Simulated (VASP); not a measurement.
# Ba7Pd4O12 (a cell with a defect) in VASP: notebook

The runs below take Ba7Pd4O12 (a cell with a defect) through single point, with PBE.

Program: VASP 6.6.1. These are calculated values, not measurements. Logs are shortened: lines on timing, memory, paths and dates and some standing lists are left out, and cuts for length are marked.

**1. The structure**

The cell holds a defect, 23 atoms: a = 7.598 Å, b = 8.081 Å, c = 7.162 Å, α = 106.39°, β = 105.38°, γ = 90.00°.

**2. Single point, PBE**

File INCAR:

```
SYSTEM = Ba7Pd4O12
PREC = Accurate ; ENCUT = 520
EDIFF = 1E-6 ; ISMEAR = -1
SIGMA = 0.05 ; LREAL = Auto
LASPH = .True. ; NELM = 100
ALGO = Fast ; ISIF = 2
LWAVE = .False. ; LCHARG = .False.
GGA = PE ; NBANDS = 108
```

File KPOINTS:

```
regular mesh
0
Gamma
  2 2 2
  0 0 0
```

File POSCAR:

```
Ba7Pd4O12
1.0
    0.0000002900      0.0000000000      7.5984780000
    0.0000000000     -8.0813800000      0.0000000000
    6.6032609300      2.0203450000     -1.8996197500
Ba Pd O
7 4 12
Direct
    0.2981665321      0.3290614796      0.2532363829
    0.1753049557      0.6671264449      0.7054568945
    0.3316194741      0.7967171985      0.2781121212
    0.4049562885      0.1600253918      0.6284149493
    0.8122219349      0.3106942099      0.3124985952
    0.6910606092      0.6818688371      0.7129357524
    0.8530175416      0.8536256124      0.3274371217
    0.0011936848      0.0060720061     -0.0061958782
   -0.0166469942      0.4894303625     -0.0079472848
    0.4974270263     -0.0070537872      0.0045421279
    0.5162451413      0.5060790896      0.0070663345
   -0.0611276078      0.2483724913      0.0001264554
    0.0957556599      0.0815320163      0.3029186630
    0.4373372748      0.4687221242      0.7017002542
    0.0249146924      0.7512338929      0.0104519560
    0.0626404076      0.5728932396      0.3053562480
    0.4268042738      0.8808463875      0.6967183222
    0.4723028174      0.2481479202     -0.0020453738
    0.5522227786      0.0808868276      0.3095670248
    0.9275770037      0.4317176936      0.6974371874
    0.5580813541      0.7594840365      0.0418488442
    0.5842006723      0.5683594087      0.3137322381
    0.9358533886      0.9141413327      0.6997881467
```

Potentials or basis: VASP PAW PBE potentials, release 64 (Ba_sv, Pd, O).

Run with:

```sh
cat potpaw_PBE.64/Ba_sv/POTCAR potpaw_PBE.64/Pd/POTCAR potpaw_PBE.64/O/POTCAR > POTCAR
mpirun -np 1 vasp_std > vasp.out
```

OUTCAR:

```text
SYSTEM = Ba7Pd4O12
   PREC = Accurate
   ENCUT = 520
   EDIFF = 1E-6
   ISMEAR = -1
   LREAL = Auto
   LASPH = .True.
   NELM = 100
   ISIF = 2
   GGA = PE

 ion  position               nearest neighbor table
   1  0.298  0.329  0.253-  18 2.48  16 2.68  13 2.68  22 2.77  12 2.81  19 2.82  14 2.98   9 3.15
                             8 3.22   4 3.26  11 3.30  10 3.40   3 3.74   5 3.82   5 3.83   2 3.93
   2  0.175  0.667  0.705-  14 2.56  17 2.60  16 2.64  15 2.65  20 2.65  23 2.70  21 3.18  10 3.40
                             9 3.41  11 3.42   8 3.43   6 3.70   3 3.78   7 3.79   5 3.89   6 3.91
   3  0.332  0.797  0.278-  15 2.54  22 2.68  21 2.68  19 2.76  17 2.77  16 2.81  13 2.91  11 3.18
                             4 3.21  10 3.32   9 3.41   8 3.54   1 3.74   7 3.76   2 3.78   6 3.89
   4  0.405  0.160  0.628-  14 2.40  17 2.44  18 2.45  19 2.72  13 2.76   3 3.21  11 3.22  10 3.26
                             1 3.26   2 4.40   7 4.53   6 4.54   6 4.55   2 4.58   1 4.59   5 4.63
   5  0.812  0.311  0.312-  20 2.55  12 2.59  19 2.70  22 2.71  13 2.84  16 2.87  18 2.88  10 3.34
                            11 3.42   8 3.45   9 3.54   7 3.74   1 3.82   6 3.82   1 3.83   2 3.89
   6  0.691  0.682  0.713-  14 2.56  17 2.57  22 2.64  23 2.68  20 2.70  21 2.72  15 2.78   9 3.28
                             8 3.31  11 3.38  10 3.39   2 3.70   5 3.82   7 3.88   3 3.89   2 3.91
   7  0.853  0.854  0.327-  23 2.47  21 2.54  13 2.68  16 2.76  15 2.84  19 2.93  22 3.04   8 3.40
                            10 3.47   9 3.56  11 3.60   5 3.74   3 3.76   2 3.79   6 3.88   3 3.90
   8  0.001  0.006  0.994-  23 1.95  12 2.01  13 2.05  15 2.10   1 3.22   6 3.31   7 3.40   2 3.43
                             5 3.45   3 3.54
   9  0.983  0.489  0.992-  20 1.95  12 2.00  16 2.07  15 2.10   1 3.15   6 3.28   3 3.41   2 3.41
                             5 3.54   7 3.56
  10  0.497  0.993  0.005-  21 2.02  19 2.02  17 2.05  18 2.08   4 3.26   3 3.32   5 3.34   6 3.39
                             1 3.40   2 3.40   7 3.47
  11  0.516  0.506  0.007-  21 2.01  22 2.03  14 2.04  18 2.09   3 3.18   4 3.22   1 3.30   6 3.38
                             5 3.42   2 3.42   7 3.60
  12  0.939  0.248  0.000-   9 2.00   8 2.01   5 2.59   1 2.81
  13  0.096  0.082  0.303-   8 2.05   7 2.68   1 2.68   4 2.76   5 2.84   3 2.91
  14  0.437  0.469  0.702-  11 2.04   4 2.40   6 2.56   2 2.56   1 2.98
  15  0.025  0.751  0.010-   9 2.10   8 2.10   3 2.54   2 2.65   6 2.78   7 2.84
  16  0.063  0.573  0.305-   9 2.07   2 2.64   1 2.68   7 2.76   3 2.81   5 2.87
  17  0.427  0.881  0.697-  10 2.05   4 2.44   6 2.57   2 2.60   3 2.77
  18  0.472  0.248  0.998-  10 2.08  11 2.09   4 2.45   1 2.48   5 2.88
  19  0.552  0.081  0.310-  10 2.02   5 2.70   4 2.72   3 2.76   1 2.82   7 2.93
  20  0.928  0.432  0.697-   9 1.95   5 2.55   2 2.65   6 2.70
  21  0.558  0.759  0.042-  11 2.01  10 2.02   7 2.54   3 2.68   6 2.72   2 3.18
  22  0.584  0.568  0.314-  11 2.03   6 2.64   3 2.68   5 2.71   1 2.77   7 3.04
  23  0.936  0.914  0.700-   8 1.95   7 2.47   6 2.68   2 2.70

  LATTYP: Found a triclinic cell.
 ALAT       =    11.7430279684
 B/A-ratio  =     1.3078221006
 C/A-ratio  =     0.7802332408
 COS(alpha) =     0.0029771177
 COS(beta)  =     0.4591411571
 COS(gamma) =     0.8551620086
[... 177 lines left out ...]
     AMIX     =   0.40;   BMIX     =  1.00
     AMIX_MAG =   1.60;   BMIX_MAG =  1.00
  volume/ion in A,a.u.               =      17.63       118.97
  Fermi-wavevector in a.u.,A,eV,Ry     =   1.253454  2.368685 21.376754  1.571147
  Thomas-Fermi vector in A             =   2.387306
   LORBIT       =      0    0 simple, 1 ext, 2 COOP (PROOUT), +10 PAW based schemes
   GGA     = PE    functional components
   LHFCALC =     F    Hartree Fock is set to
   AEXX    =    0.0000 exact exchange contribution
   IVDW    =     0    specifies the selected vdW correction
   LEPSILON=     F    determine dielectric tensor
   LRPA    =     F    only Hartree local field effects (RPA)
 non-spin polarized calculation
 RMM-DIIS sequential band-by-band and
  energy-cutoff  :      520.00
  volume of cell :      405.48
 maximum number of plane-waves:     10932
 NGX is ok and might be reduce to    60
   NGX = 29   NGY = 31   NGZ = 27

 number of electron     182.0000009 magnetization

 Free energy of the ion-electron system (eV)
  ---------------------------------------------------
  ext. energy  EPLUGINS =         0.00000000
  ---------------------------------------------------
  free energy    TOTEN  =      -131.88060479 eV

  energy without entropy =     -131.73889626  energy(sigma->0) =     -131.80975053

 E-fermi :   2.9710     XC(G=0): -10.0697

 val. band max:        2.9678915442   @ k =  -0.0000   0.0000   0.5000
 cond. band min:       2.9831066082   @ k =  -0.0000   0.5000   0.5000
 fundamental gap:      0.0152150640
 Fermi energy:         2.9710190187

 k-point     1 :       0.0000    0.0000    0.0000
  band No.  band energies     occupation
      1     -23.2095      2.00000
      2     -22.9480      2.00000
      3     -22.7927      2.00000
      4     -22.7301      2.00000
      5     -22.6232      2.00000
      6     -22.5537      2.00000
[... 837 lines left out ...]
    102       7.6922      0.00000
    103       7.7848      0.00000
 [bands above 103 left out]

------------------------ aborting loop because EDIFF is reached ----------------------------------------

  FORCE on cell =-STRESS in cart. coord.  units (eV):
  Direction    XX          YY          ZZ          XY          YZ          ZX
  --------------------------------------------------------------------------------------
  -------------------------------------------------------------------------------------
  Total       19.9271728     18.7468300     17.2804960      0.0885158      0.3060959     -0.8005174
  in kB       78.7382336     74.0743450     68.2804201      0.3497523      1.2094767     -3.1630844
  external PRESSURE =      73.6976662 kB  Pullay stress =       0.0000000 kB

 VOLUME and BASIS-vectors are now :
 -----------------------------------------------------------------------------
  energy-cutoff  :      520.00
  volume of cell :      405.48
      direct lattice vectors                 reciprocal lattice vectors
     0.000000290  0.000000000  7.598478000     0.037860087  0.000000000  0.131605302
     0.000000000 -8.081380000  0.000000000     0.037860082 -0.123741242 -0.000000001
     6.603260930  2.020345000 -1.899619750     0.151440326  0.000000000 -0.000000006

 POSITION                                       TOTAL-FORCE (eV/Angst)
 -----------------------------------------------------------------------------------
      1.67219     -2.14765      1.78456         0.059753     -0.043993     -0.060362
      4.65832     -3.96604     -0.00805         0.011502     -0.012922     -0.008506
      1.83645     -5.87669      1.99150         0.041000      0.025804      0.001958
      4.14959     -0.02361      1.88330        -0.195886      0.024711     -0.024619
      2.06351     -1.87948      5.57802        -0.020588      0.022753     -0.016762
      4.70770     -4.07007      3.89670         0.023062     -0.016951      0.093686
[... 15 lines left out ...]
      2.07166     -3.95928      3.84306        -0.041743     -0.014513      0.042683
      4.62088     -5.97371      5.78173         0.169374     -0.108950      0.006313
 -----------------------------------------------------------------------------------
    total drift:                               -0.004635     -0.000477      0.006216

  FREE ENERGIE OF THE ION-ELECTRON SYSTEM (eV)
  ---------------------------------------------------
  free  energy   TOTEN  =      -131.8806047917 eV

  energy  without entropy=     -131.7388962641  energy(sigma->0) =     -131.80975053
```

It took 17 min on 1 thread of Intel Xeon Platinum 8259CL at 2.50GHz (Skylake/Cascade Lake), shared host; peak memory 0.57 GiB.

What came out:

```
Free energy            : -131.8806 eV
Pressure               : 7.4 GPa
Largest force          : 0.201 eV/Å
Band gap on the k mesh : none (metal or under the smearing width)
```

Forces in eV/Å, atoms in the order of the input:
```
Ba   0.060 -0.044 -0.060
Ba   0.012 -0.013 -0.009
Ba   0.041  0.026  0.002
Ba  -0.196  0.025 -0.025
Ba  -0.021  0.023 -0.017
Ba   0.023 -0.017  0.094
Ba  -0.067 -0.011  0.022
Pd  -0.030  0.015 -0.002
Pd  -0.015 -0.011 -0.017
Pd  -0.026 -0.006 -0.001
Pd  -0.022  0.013  0.031
O   -0.102 -0.004  0.042
O    0.019  0.007 -0.010
O    0.069 -0.123  0.018
O   -0.027 -0.004 -0.101
O   -0.041 -0.017 -0.049
O    0.090  0.106 -0.012
O    0.080  0.008  0.094
O   -0.001  0.023  0.038
O    0.093  0.123 -0.013
O   -0.068  0.006 -0.073
O   -0.042 -0.015  0.043
O    0.169 -0.109  0.006
```

Stress tensor (GPa, compression positive):
```
 7.87  0.03 -0.32
 0.03  7.41  0.12
-0.32  0.12  6.83
```

Levels at points of the mesh, in eV from the Fermi level:
```tsv
k point	band 87	band 88	band 89	band 90	band 91	band 92	band 93	band 94	band 95	band 96
(0.00, 0.00, 0.00)	-0.32	-0.20	-0.17	-0.10	-0.02	0.23	0.76	0.92	2.47	2.84
(0.50, 0.00, 0.00)	-0.31	-0.25	-0.17	-0.06	-0.06	0.06	0.76	0.91	2.80	2.96
(0.00, 0.50, 0.00)	-0.39	-0.34	-0.22	-0.15	-0.06	0.03	1.89	1.99	2.08	2.19
(0.50, 0.50, 0.00)	-0.42	-0.37	-0.22	-0.15	-0.13	-0.02	1.93	2.00	2.11	2.18
(0.00, 0.00, 0.50)	-0.32	-0.23	-0.17	-0.14	0.00	0.19	0.60	0.85	2.51	2.84
(0.50, 0.00, 0.50)	-0.27	-0.24	-0.19	-0.10	-0.08	0.03	0.65	0.73	2.81	2.95
(0.00, 0.50, 0.50)	-0.42	-0.38	-0.21	-0.17	-0.07	0.01	1.87	1.98	2.02	2.14
(0.50, 0.50, 0.50)	-0.43	-0.39	-0.21	-0.14	-0.11	-0.06	1.93	2.00	2.05	2.15
```

Caveat: the k mesh is coarse (spacing up to 0.48 Å⁻¹), so the values aren't converged.

**3. Single point, PBE**

File INCAR:

```
PREC = Accurate
ENCUT = 520
EDIFF = 1E-6
ISMEAR = -1
SIGMA = 0.05
LREAL = Auto
LASPH = T
NELM = 100
ALGO = Fast
ISIF = 2
LWAVE = F
LCHARG = F
GGA = PE
NBANDS = 108
```

File KPOINTS:

```
Automatic mesh
0
Gamma
  2 2 2
```

File POSCAR:

```
Ba7Pd4O12
1.0
    0.0000002900      0.0000000000      7.5984780000
    0.0000000000     -8.0813800000      0.0000000000
    6.6032609300      2.0203450000     -1.8996197500
Ba Pd O
7 4 12
Direct
    0.3117434834      0.3281049487      0.2793348512
    0.1796675614      0.6707861238      0.7075616120
    0.3369243131      0.8124544027      0.2880323710
    0.2620473256      0.1688066760      0.6697692202
    0.8088445328      0.3118450346      0.3075896571
    0.6890230253      0.6790694984      0.7110224554
    0.8405087834      0.8435578358      0.3167268079
    0.0007848020      0.0058768571     -0.0101071275
   -0.0089586564      0.4890917129     -0.0061781592
    0.4985642797     -0.0044806777     -0.0024085289
    0.5125624662      0.5010950637      0.0014827297
   -0.0526969703      0.2486716328      0.0001385702
    0.0825999378      0.0799051226      0.2976084085
    0.4327848616      0.4473664338      0.6939716487
    0.0230049957      0.7514507651      0.0092460368
    0.0634082596      0.5716063067      0.3056155138
    0.4254276297      0.8961835687      0.6892218746
    0.4773003599      0.2513280977      0.0094725715
    0.5546683238      0.0755112372      0.2991498988
    0.9427197293      0.4283717573      0.6965968444
    0.5457914199      0.7547253808      0.0242907017
    0.5827624508      0.5731269011      0.3120027897
    0.9474650533      0.9156163767      0.6935542566
```

Potentials or basis: VASP PAW PBE potentials, release 64 (Ba_sv, Pd, O).

Run with:

```sh
cat potpaw_PBE.64/Ba_sv/POTCAR potpaw_PBE.64/Pd/POTCAR potpaw_PBE.64/O/POTCAR > POTCAR
mpirun -np 1 vasp_std > vasp.out
```

Run time: 15 min. Hardware: 1 thread of Intel Xeon Platinum 8259CL at 2.50GHz (Skylake/Cascade Lake), shared host; peak memory 0.59 GiB.

The run converged. Its results:

```
Free energy            : -132.9844 eV
Pressure               : 5.9 GPa
Largest force          : 1.465 eV/Å
Band gap on the k mesh : none (metal or under the smearing width)
```

Forces in eV/Å, atoms in the order of the input:
```
Ba   0.229  0.032  0.047
Ba   0.039 -0.033  0.129
Ba   0.082 -0.088  0.050
Ba   0.250  0.021 -1.443
Ba  -0.033 -0.014  0.023
Ba  -0.005  0.010  0.090
Ba  -0.132  0.063 -0.008
Pd  -0.033  0.006  0.048
Pd   0.011 -0.009  0.097
Pd  -0.082 -0.039  0.074
Pd  -0.051  0.042  0.042
O   -0.066 -0.010  0.162
O   -0.189  0.014 -0.071
O   -0.029  0.169  0.107
O   -0.027 -0.007 -0.029
O   -0.061 -0.005  0.022
O    0.017 -0.152  0.116
O    0.186  0.000  0.224
O   -0.029  0.031  0.089
O    0.069  0.140  0.140
O   -0.171  0.012 -0.102
O   -0.071 -0.057  0.066
O    0.099 -0.128  0.126
```

Stress tensor (GPa, compression positive):
```
 7.47  0.13  0.53
 0.13  4.30 -0.01
 0.53 -0.01  6.06
```

Levels at points of the mesh, in eV from the Fermi level:
| k point | band 89 | band 90 | band 91 | band 92 | band 93 | band 94 |
| --- | --- | --- | --- | --- | --- | --- |
| (0.00, 0.00, 0.00) | -0.16 | -0.12 | -0.02 | 0.29 | 0.79 | 0.88 |
| (0.50, 0.00, 0.00) | -0.20 | -0.12 | -0.03 | 0.07 | 0.80 | 0.90 |
| (0.00, 0.50, 0.00) | -0.20 | -0.18 | -0.11 | -0.06 | 1.99 | 2.10 |
| (0.50, 0.50, 0.00) | -0.19 | -0.14 | -0.11 | 0.01 | 2.02 | 2.12 |
| (0.00, 0.00, 0.50) | -0.14 | -0.10 | 0.00 | 0.28 | 0.60 | 0.91 |
| (0.50, 0.00, 0.50) | -0.15 | -0.11 | -0.05 | 0.06 | 0.67 | 0.75 |
| (0.00, 0.50, 0.50) | -0.22 | -0.16 | -0.08 | -0.04 | 2.00 | 2.06 |
| (0.50, 0.50, 0.50) | -0.17 | -0.13 | -0.06 | -0.03 | 2.01 | 2.10 |

Caveat: the k mesh is coarse (spacing up to 0.48 Å⁻¹), so the values aren't converged. The run has no spin-orbit coupling, so splittings on Ba are missing.

(Continued in part 2 of 2.)
